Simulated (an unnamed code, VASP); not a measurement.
# BN (Qingsongite) in two plane-wave programs

Wanted: the spread between two codes on one cell, functional and k mesh. The cell is taken from a series of runs on this material, whose earlier steps may have relaxed, scaled, displaced or heated it; both programs get it as it stands.

Calculated with the unnamed code; plane waves, with VASP 6.6.1 beside it; PBEsol.

## 1. Set-up

The structure is cubic, space group F-43m (No. 216). Conventional cell: a = 3.615 Å, b = 3.615 Å, c = 3.615 Å, α = 90.00°, β = 90.00°, γ = 90.00°. Nearest to B lie 4 N at 1.57 Å. N has 4 B at 1.57 Å nearest. Farther neighbours and most contacts between anions are not listed.

## 2. VASP: dielectric response, PBEsol

The response to a field tests empty states and converges slowly with the mesh.

Lines of VASP's logs that name or quote its potential files are left out.

The input, INCAR:

```
SYSTEM = BN
PREC = Accurate
ENCUT = 520
EDIFF = 1E-08
NELM = 120
ISMEAR = 0
SIGMA = 0.01
LREAL = .FALSE.
ALGO = Normal
GGA = PS
NBANDS = 10
LORBIT = 11
LWAVE = .FALSE.
LCHARG = .FALSE.
ISIF = 2
LEPSILON = .TRUE.
LASPH = .TRUE.
GGA_COMPAT = .FALSE.
EFERMI = MIDGAP
```

The input, POSCAR:

```
BN
1.0
    0.0000000000      1.8075000000      1.8075000000
    1.8075000000      0.0000000000      1.8075000000
    1.8075000000      1.8075000000      0.0000000000
B N
1 1
Direct
    0.0000000000      0.0000000000      0.0000000000
    0.2500000000      0.2500000000      0.2500000000
```

The input, KPOINTS:

```
Automatic mesh
0
Gamma
9 9 9
0 0 0
```

The projector-augmented-wave data sets are B and N (PBE family, release 64).

Started as:

```bash
$ mpirun -np 1 vasp_std
```

Numbers of over 12 decimals in the logs are rounded to 6 here.

What it wrote:

```text
[banner, memory and clock lines left out]
running    1 mpi-ranks, on    1 nodes
 distrk:  each k-point on    1 cores,    1 groups
 distr:  one band on    1 cores,    1 groups

 POSCAR found type information on POSCAR B N
 POSCAR found :  2 types and       2 ions
|                                                                             |
|               ----> ADVICE to this user running VASP <----                  |
|                                                                             |
|     You enforced a specific xc type in the INCAR file but a different       |
|     [... a line on the potential file left out ...]
|     I HOPE YOU KNOW WHAT YOU ARE DOING!                                     |
|                                                                             |

 LDA part: xc-table for (Slater+PW92), standard interpolation
 POSCAR, INCAR and KPOINTS ok, starting setup
 FFT: planning ... GRIDC
 FFT: planning ... GRID_SOFT
 FFT: planning ... GRID
 WAVECAR not read
 entering main loop
       N       E                     dE             d eps       ncg     rms          rms(c)
DAV:   1     0.898430258738E+01    0.89843E+01   -0.52262E+03   732   0.803E+02
DAV:   2    -0.188599581221E+02   -0.27844E+02   -0.27168E+02   876   0.170E+02
DAV:   3    -0.192908554279E+02   -0.43090E+00   -0.43012E+00   828   0.186E+01
DAV:   4    -0.192914178614E+02   -0.56243E-03   -0.56242E-03   754   0.712E-01
DAV:   5    -0.192914183914E+02   -0.53007E-06   -0.53007E-06   800   0.229E-02    0.655E+00
DAV:   6    -0.184507199789E+02    0.84070E+00   -0.27630E+00   742   0.103E+01    0.326E+00
DAV:   7    -0.183669524086E+02    0.83768E-01   -0.98357E-02   760   0.267E+00    0.187E+00
DAV:   8    -0.183464443903E+02    0.20508E-01   -0.34829E-02   774   0.136E+00    0.179E-01
DAV:   9    -0.183464473694E+02   -0.29791E-05   -0.78362E-04   752   0.255E-01    0.763E-02
DAV:  10    -0.183464652183E+02   -0.17849E-04   -0.61404E-05   788   0.733E-02    0.129E-02
DAV:  11    -0.183464670108E+02   -0.17925E-05   -0.48651E-06   806   0.172E-02    0.810E-03
DAV:  12    -0.183464670004E+02    0.10451E-07   -0.12366E-06   774   0.781E-03    0.334E-04
DAV:  13    -0.183464669965E+02    0.38206E-08   -0.14122E-08   600   0.128E-03
   1 F= -.18346467E+02 E0= -.18346467E+02  d E =0.000000E+00
 Linear response reoptimize wavefunctions to high precision
DAV:   1    -0.183464670038E+02   -0.72890E-08   -0.96946E-10   542   0.265E-04
DAV:   2    -0.183464670039E+02   -0.25807E-10   -0.33686E-11   392   0.754E-05
 Linear response G [H, r] |phi>, progress :
  Direction:   1
       N       E                     dE             d eps       ncg     rms
RMM:   1    -0.383199255966E+02   -0.38320E+02   -0.35690E+01  1631   0.521E+01
RMM:   2    -0.322021509901E+02    0.61178E+01   -0.10524E+00  1118   0.103E+01
RMM:   3    -0.322154838297E+02   -0.13333E-01    0.12371E-03  1176   0.443E-01
RMM:   4    -0.322159083913E+02   -0.42456E-03    0.24535E-04  1245   0.323E-02
RMM:   5    -0.322159329652E+02   -0.24574E-04    0.15193E-05  1202   0.334E-03
RMM:   6    -0.322159346157E+02   -0.16504E-05   -0.11845E-06  1054   0.132E-03
RMM:   7    -0.322159347090E+02   -0.93325E-07   -0.24463E-06   880   0.116E-03
RMM:   8    -0.322159347062E+02    0.28134E-08   -0.27229E-06   855   0.115E-03
RMM:   9    -0.322159347058E+02    0.38450E-09   -0.27100E-06   820   0.115E-03
RMM:  10    -0.322159347176E+02   -0.11799E-07   -0.28560E-06   711   0.115E-03
 Linear response G [H, r] |phi>, progress :
  Direction:   2
       N       E                     dE             d eps       ncg     rms
RMM:   1    -0.353297643997E+02   -0.35330E+02   -0.25817E+01  1640   0.495E+01
RMM:   2    -0.326943170973E+02    0.26354E+01   -0.65161E-01  1126   0.894E+00
RMM:   3    -0.327097411704E+02   -0.15424E-01    0.24011E-03  1178   0.381E-01
RMM:   4    -0.327101868934E+02   -0.44572E-03    0.24774E-04  1267   0.282E-02
RMM:   5    -0.327102112300E+02   -0.24337E-04    0.16222E-05  1203   0.313E-03
RMM:   6    -0.327102128761E+02   -0.16461E-05   -0.13042E-07  1063   0.133E-03
RMM:   7    -0.327102129638E+02   -0.87718E-07   -0.10030E-06   892   0.119E-03
RMM:   8    -0.327102129633E+02    0.48595E-09   -0.99860E-07   870   0.118E-03
RMM:   9    -0.327102129599E+02    0.33815E-08   -0.10407E-06   874   0.118E-03
RMM:  10    -0.327102129842E+02   -0.24262E-07   -0.14167E-06   769   0.118E-03
 Linear response G [H, r] |phi>, progress :
  Direction:   3
       N       E                     dE             d eps       ncg     rms
RMM:   1    -0.258712108620E+02   -0.25871E+02    0.70133E+01  1524   0.522E+01
RMM:   2    -0.237530987589E+02    0.21181E+01   -0.11278E+00  1113   0.956E+00
RMM:   3    -0.237544713375E+02   -0.13726E-02   -0.50568E-03  1172   0.470E-01
RMM:   4    -0.237544353104E+02    0.36027E-04   -0.28795E-05  1262   0.357E-02
RMM:   5    -0.237544348939E+02    0.41645E-06   -0.81183E-07  1174   0.345E-03
RMM:   6    -0.237544349032E+02   -0.92882E-08   -0.64230E-07  1029   0.928E-04
RMM:   7    -0.237544349035E+02   -0.34083E-09   -0.77143E-07   846   0.721E-04
RMM:   8    -0.237544349031E+02    0.45522E-09   -0.57836E-07   782   0.706E-04
RMM:   9    -0.237544349030E+02    0.44469E-10   -0.57740E-07   731   0.706E-04
RMM:  10    -0.237544349030E+02    0.75424E-11   -0.57256E-07   624   0.706E-04
 Linear response to external field (no local field effect), progress :
  Direction:   1
       N       E                     dE             d eps       ncg     rms          rms(c)
RMM:   1    -0.145258572304E+00   -0.14526E+00   -0.45814E-01  1561   0.209E+00
RMM:   2    -0.145966623762E+00   -0.70805E-03   -0.44124E-04  1123   0.189E-01
RMM:   3    -0.145968091280E+00   -0.14675E-05   -0.79804E-07  1151   0.709E-03
RMM:   4    -0.145968095197E+00   -0.39165E-08   -0.20740E-09  1088   0.388E-04
 change of polarisation eV/A/(eV/A) component  1 :     0.292     0.125     0.032
 dielectric tensor                  component  1 :     5.473     1.911     0.496
 Linear response to external field (no local field effect), progress :
  Direction:   2
       N       E                     dE             d eps       ncg     rms          rms(c)
RMM:   1    -0.144964418323E+00   -0.14496E+00   -0.45350E-01  1563   0.205E+00
RMM:   2    -0.145560854209E+00   -0.59644E-03   -0.41787E-04  1130   0.185E-01
RMM:   3    -0.145562140734E+00   -0.12865E-05   -0.71570E-07  1156   0.665E-03
RMM:   4    -0.145562143947E+00   -0.32133E-08   -0.17402E-09  1084   0.362E-04
 change of polarisation eV/A/(eV/A) component  2 :     0.125     0.291    -0.040
 dielectric tensor                  component  2 :     1.911     5.460    -0.618
 Linear response to external field (no local field effect), progress :
  Direction:   3
       N       E                     dE             d eps       ncg     rms          rms(c)
RMM:   1    -0.773154726881E-01   -0.77315E-01   -0.21480E-01  1536   0.167E+00
RMM:   2    -0.778139480935E-01   -0.49848E-03   -0.31141E-04  1128   0.164E-01
RMM:   3    -0.778151826557E-01   -0.12346E-05   -0.60358E-07  1134   0.630E-03
RMM:   4    -0.778151847218E-01   -0.20661E-08   -0.29061E-09  1089   0.355E-04
 change of polarisation eV/A/(eV/A) component  3 :     0.032    -0.040     0.156
 dielectric tensor                  component  3 :     0.496    -0.617     3.384
 Linear response to external field, progress :
  Direction:   1
       N       E                     dE             d eps       ncg     rms          rms(c)
RMM:   1    -0.122510574716E+00   -0.12251E+00   -0.37546E-01  5557   0.194E+00
RMM:   2    -0.123113809304E+00   -0.60323E-03   -0.39070E-04  4022   0.179E-01    0.592E-01
RMM:   3    -0.121522300229E+00    0.15915E-02   -0.99352E-04  4079   0.238E-01    0.352E-01
RMM:   4    -0.126713705734E+00   -0.51914E-02   -0.14075E-03  4057   0.289E-01    0.416E-02
RMM:   5    -0.127391946731E+00   -0.67824E-03   -0.18416E-05  4121   0.360E-02    0.403E-03
RMM:   6    -0.127409764944E+00   -0.17818E-04   -0.69570E-08  4207   0.253E-03    0.221E-03
RMM:   7    -0.127422764726E+00   -0.13000E-04   -0.36145E-08  4166   0.192E-03    0.123E-04
RMM:   8    -0.127423331778E+00   -0.56705E-06    0.32241E-10  3260   0.687E-05    0.352E-05
RMM:   9    -0.127423347010E+00   -0.15232E-07    0.46564E-10  2919   0.652E-05    0.424E-06
 change of polarisation eV/A/(eV/A) component  1 :     0.238     0.048     0.031
 dielectric tensor                  component  1 :     4.644     0.739     0.482
 Linear response to external field, progress :
  Direction:   2
       N       E                     dE             d eps       ncg     rms          rms(c)
RMM:   1    -0.122511596266E+00   -0.12251E+00   -0.37547E-01  5554   0.194E+00
RMM:   2    -0.123113816373E+00   -0.60222E-03   -0.38864E-04  4029   0.179E-01    0.592E-01
RMM:   3    -0.121522306136E+00    0.15915E-02   -0.99286E-04  4082   0.238E-01    0.352E-01
RMM:   4    -0.126713650424E+00   -0.51913E-02   -0.14066E-03  4059   0.289E-01    0.416E-02
RMM:   5    -0.127391897884E+00   -0.67825E-03   -0.18424E-05  4122   0.360E-02    0.403E-03
RMM:   6    -0.127409707110E+00   -0.17809E-04   -0.71027E-08  4210   0.253E-03    0.221E-03
RMM:   7    -0.127422703290E+00   -0.12996E-04   -0.36503E-08  4167   0.192E-03    0.123E-04
RMM:   8    -0.127423264901E+00   -0.56161E-06    0.35786E-10  3245   0.680E-05    0.360E-05
RMM:   9    -0.127423288195E+00   -0.23294E-07    0.49373E-10  2916   0.659E-05    0.506E-06
 change of polarisation eV/A/(eV/A) component  2 :     0.042     0.238     0.025
 dielectric tensor                  component  2 :     0.651     4.644     0.382
 Linear response to external field, progress :
  Direction:   3
       N       E                     dE             d eps       ncg     rms          rms(c)
RMM:   1    -0.122512058125E+00   -0.12251E+00   -0.37547E-01  5554   0.194E+00
RMM:   2    -0.123113806837E+00   -0.60175E-03   -0.39238E-04  4022   0.179E-01    0.592E-01
RMM:   3    -0.121522299484E+00    0.15915E-02   -0.99368E-04  4079   0.238E-01    0.352E-01
RMM:   4    -0.126713653473E+00   -0.51914E-02   -0.14077E-03  4056   0.289E-01    0.416E-02
RMM:   5    -0.127391880733E+00   -0.67823E-03   -0.18421E-05  4121   0.360E-02    0.403E-03
RMM:   6    -0.127409709734E+00   -0.17829E-04   -0.70682E-08  4204   0.253E-03    0.221E-03
RMM:   7    -0.127422702619E+00   -0.12993E-04   -0.36508E-08  4167   0.192E-03    0.123E-04
RMM:   8    -0.127423266374E+00   -0.56376E-06    0.32713E-10  3236   0.679E-05    0.359E-05
RMM:   9    -0.127423287255E+00   -0.20880E-07    0.46726E-10  2928   0.656E-05    0.507E-06
 change of polarisation eV/A/(eV/A) component  3 :     0.033     0.047     0.238
 dielectric tensor                  component  3 :     0.508     0.714     4.644
 Born effective charges drift removed
```

Parts of OUTCAR (step 2):

```text
ion  position               nearest neighbor table
   1  0.000  0.000  0.000-   2 1.57   2 1.57   2 1.57   2 1.57
   2  0.250  0.250  0.250-   1 1.57   1 1.57   1 1.57   1 1.57

  LATTYP: Found a face centered cubic cell.
 ALAT       =     3.6150000000

 Subroutine GETGRP returns: Found 24 space group operations
 (whereof 24 operations were pure point group operations)

The static configuration has the point symmetry T_d .

 Found     35 irreducible k-points:

   k-points           NKPTS =     35   k-points in BZ     NKDIM =     35   number of bands    NBANDS=     10

   dimension x,y,z NGX =    20 NGY =   20 NGZ =   20
   dimension x,y,z NGXF=    40 NGYF=   40 NGZF=   40

   ENCUT  =  520.0 eV  38.22 Ry    6.18 a.u.   4.75  4.75  4.75*2*pi/ulx,y,z

   NELECT =       8.0000    total number of electrons

 k-points in reciprocal lattice and weights: Automatic mesh
   0.00000000  0.00000000  0.00000000       0.001
   0.11111111  0.00000000  0.00000000       0.011
   0.22222222  0.00000000  0.00000000       0.011
   0.33333333  0.00000000  0.00000000       0.011
   0.44444444  0.00000000  0.00000000       0.011
   0.11111111  0.11111111  0.00000000       0.008
   0.22222222  0.11111111  0.00000000       0.033
   0.33333333  0.11111111  0.00000000       0.033
   0.44444444  0.11111111  0.00000000       0.033
[...]
-0.33333333  0.44444444  0.11111111       0.033
  -0.33333333  0.44444444  0.22222222       0.033

 average (electrostatic) potential at core
       1 -24.4914       2 -60.3984

  Total       -0.1732370     -0.1732370     -0.1732370      0.0000000      0.0000000      0.0000000
  in kB      -23.5009967    -23.5009967    -23.5009967      0.0000000      0.0000000      0.0000000
  external PRESSURE =     -23.5009967 kB  Pullay stress =       0.0000000 kB

  energy-cutoff  :      520.00
  volume of cell :       11.81
      direct lattice vectors                 reciprocal lattice vectors
     0.000000000  1.807500000  1.807500000    -0.276625173  0.276625173  0.276625173
     1.807500000  0.000000000  1.807500000     0.276625173 -0.276625173  0.276625173
     1.807500000  1.807500000  0.000000000     0.276625173  0.276625173 -0.276625173

 POSITION                                       TOTAL-FORCE (eV/Angst)
 -----------------------------------------------------------------------------------
      0.00000      0.00000      0.00000         0.000000      0.000000      0.000000
      0.90375      0.90375      0.90375        -0.000000     -0.000000     -0.000000
 -----------------------------------------------------------------------------------
    total drift:                                0.000000      0.000000      0.000000

 MACROSCOPIC STATIC DIELECTRIC TENSOR (including local field effects in DFT)
 ------------------------------------------------------
           4.644207    -0.000000     0.000000
           0.000000     4.644207    -0.000000
           0.000000    -0.000000     4.644207
 ------------------------------------------------------

 PIEZOELECTRIC TENSOR (including local field effects)  for field in x, y, z        (C/m^2)
          XX          YY          ZZ          XY          YZ          ZX
  --------------------------------------------------------------------------------
  x    -0.00000    -0.00000     0.00000     0.00000    -1.02992     0.00000
  y    -0.00000     0.00000    -0.00000     0.00000     0.00000    -1.02992
  z    -0.00000    -0.00000    -0.00000    -1.02992     0.00000     0.00000

 BORN EFFECTIVE CHARGES (including local field effects) (in |e|, cummulative output)
 ---------------------------------------------------------------------------------
 ion    1
    1     1.90315    -0.00000    -0.00000
    2    -0.00000     1.90315    -0.00000
    3    -0.00000    -0.00000     1.90315
 ion    2
    1    -1.90315     0.00000     0.00000
    2     0.00000    -1.90315     0.00000
    3     0.00000     0.00000    -1.90315
```

[end of part 1 of 2]

[Lines on the potential files, build, host, timing and source positions are cut from VASP's logs without a mark.]

[Logs are printed without paths, hosts, clocks, repeated set-up lines and the standing remarks that a program may print on its own settings, such as how far it seeks lower states.]

[Hosts, paths, dates, database ids (printed as entryN), source tags and the programs' standing remarks are cut or masked in the printed files.]

[VASP runs that did not converge can be left out without a line of their own.]
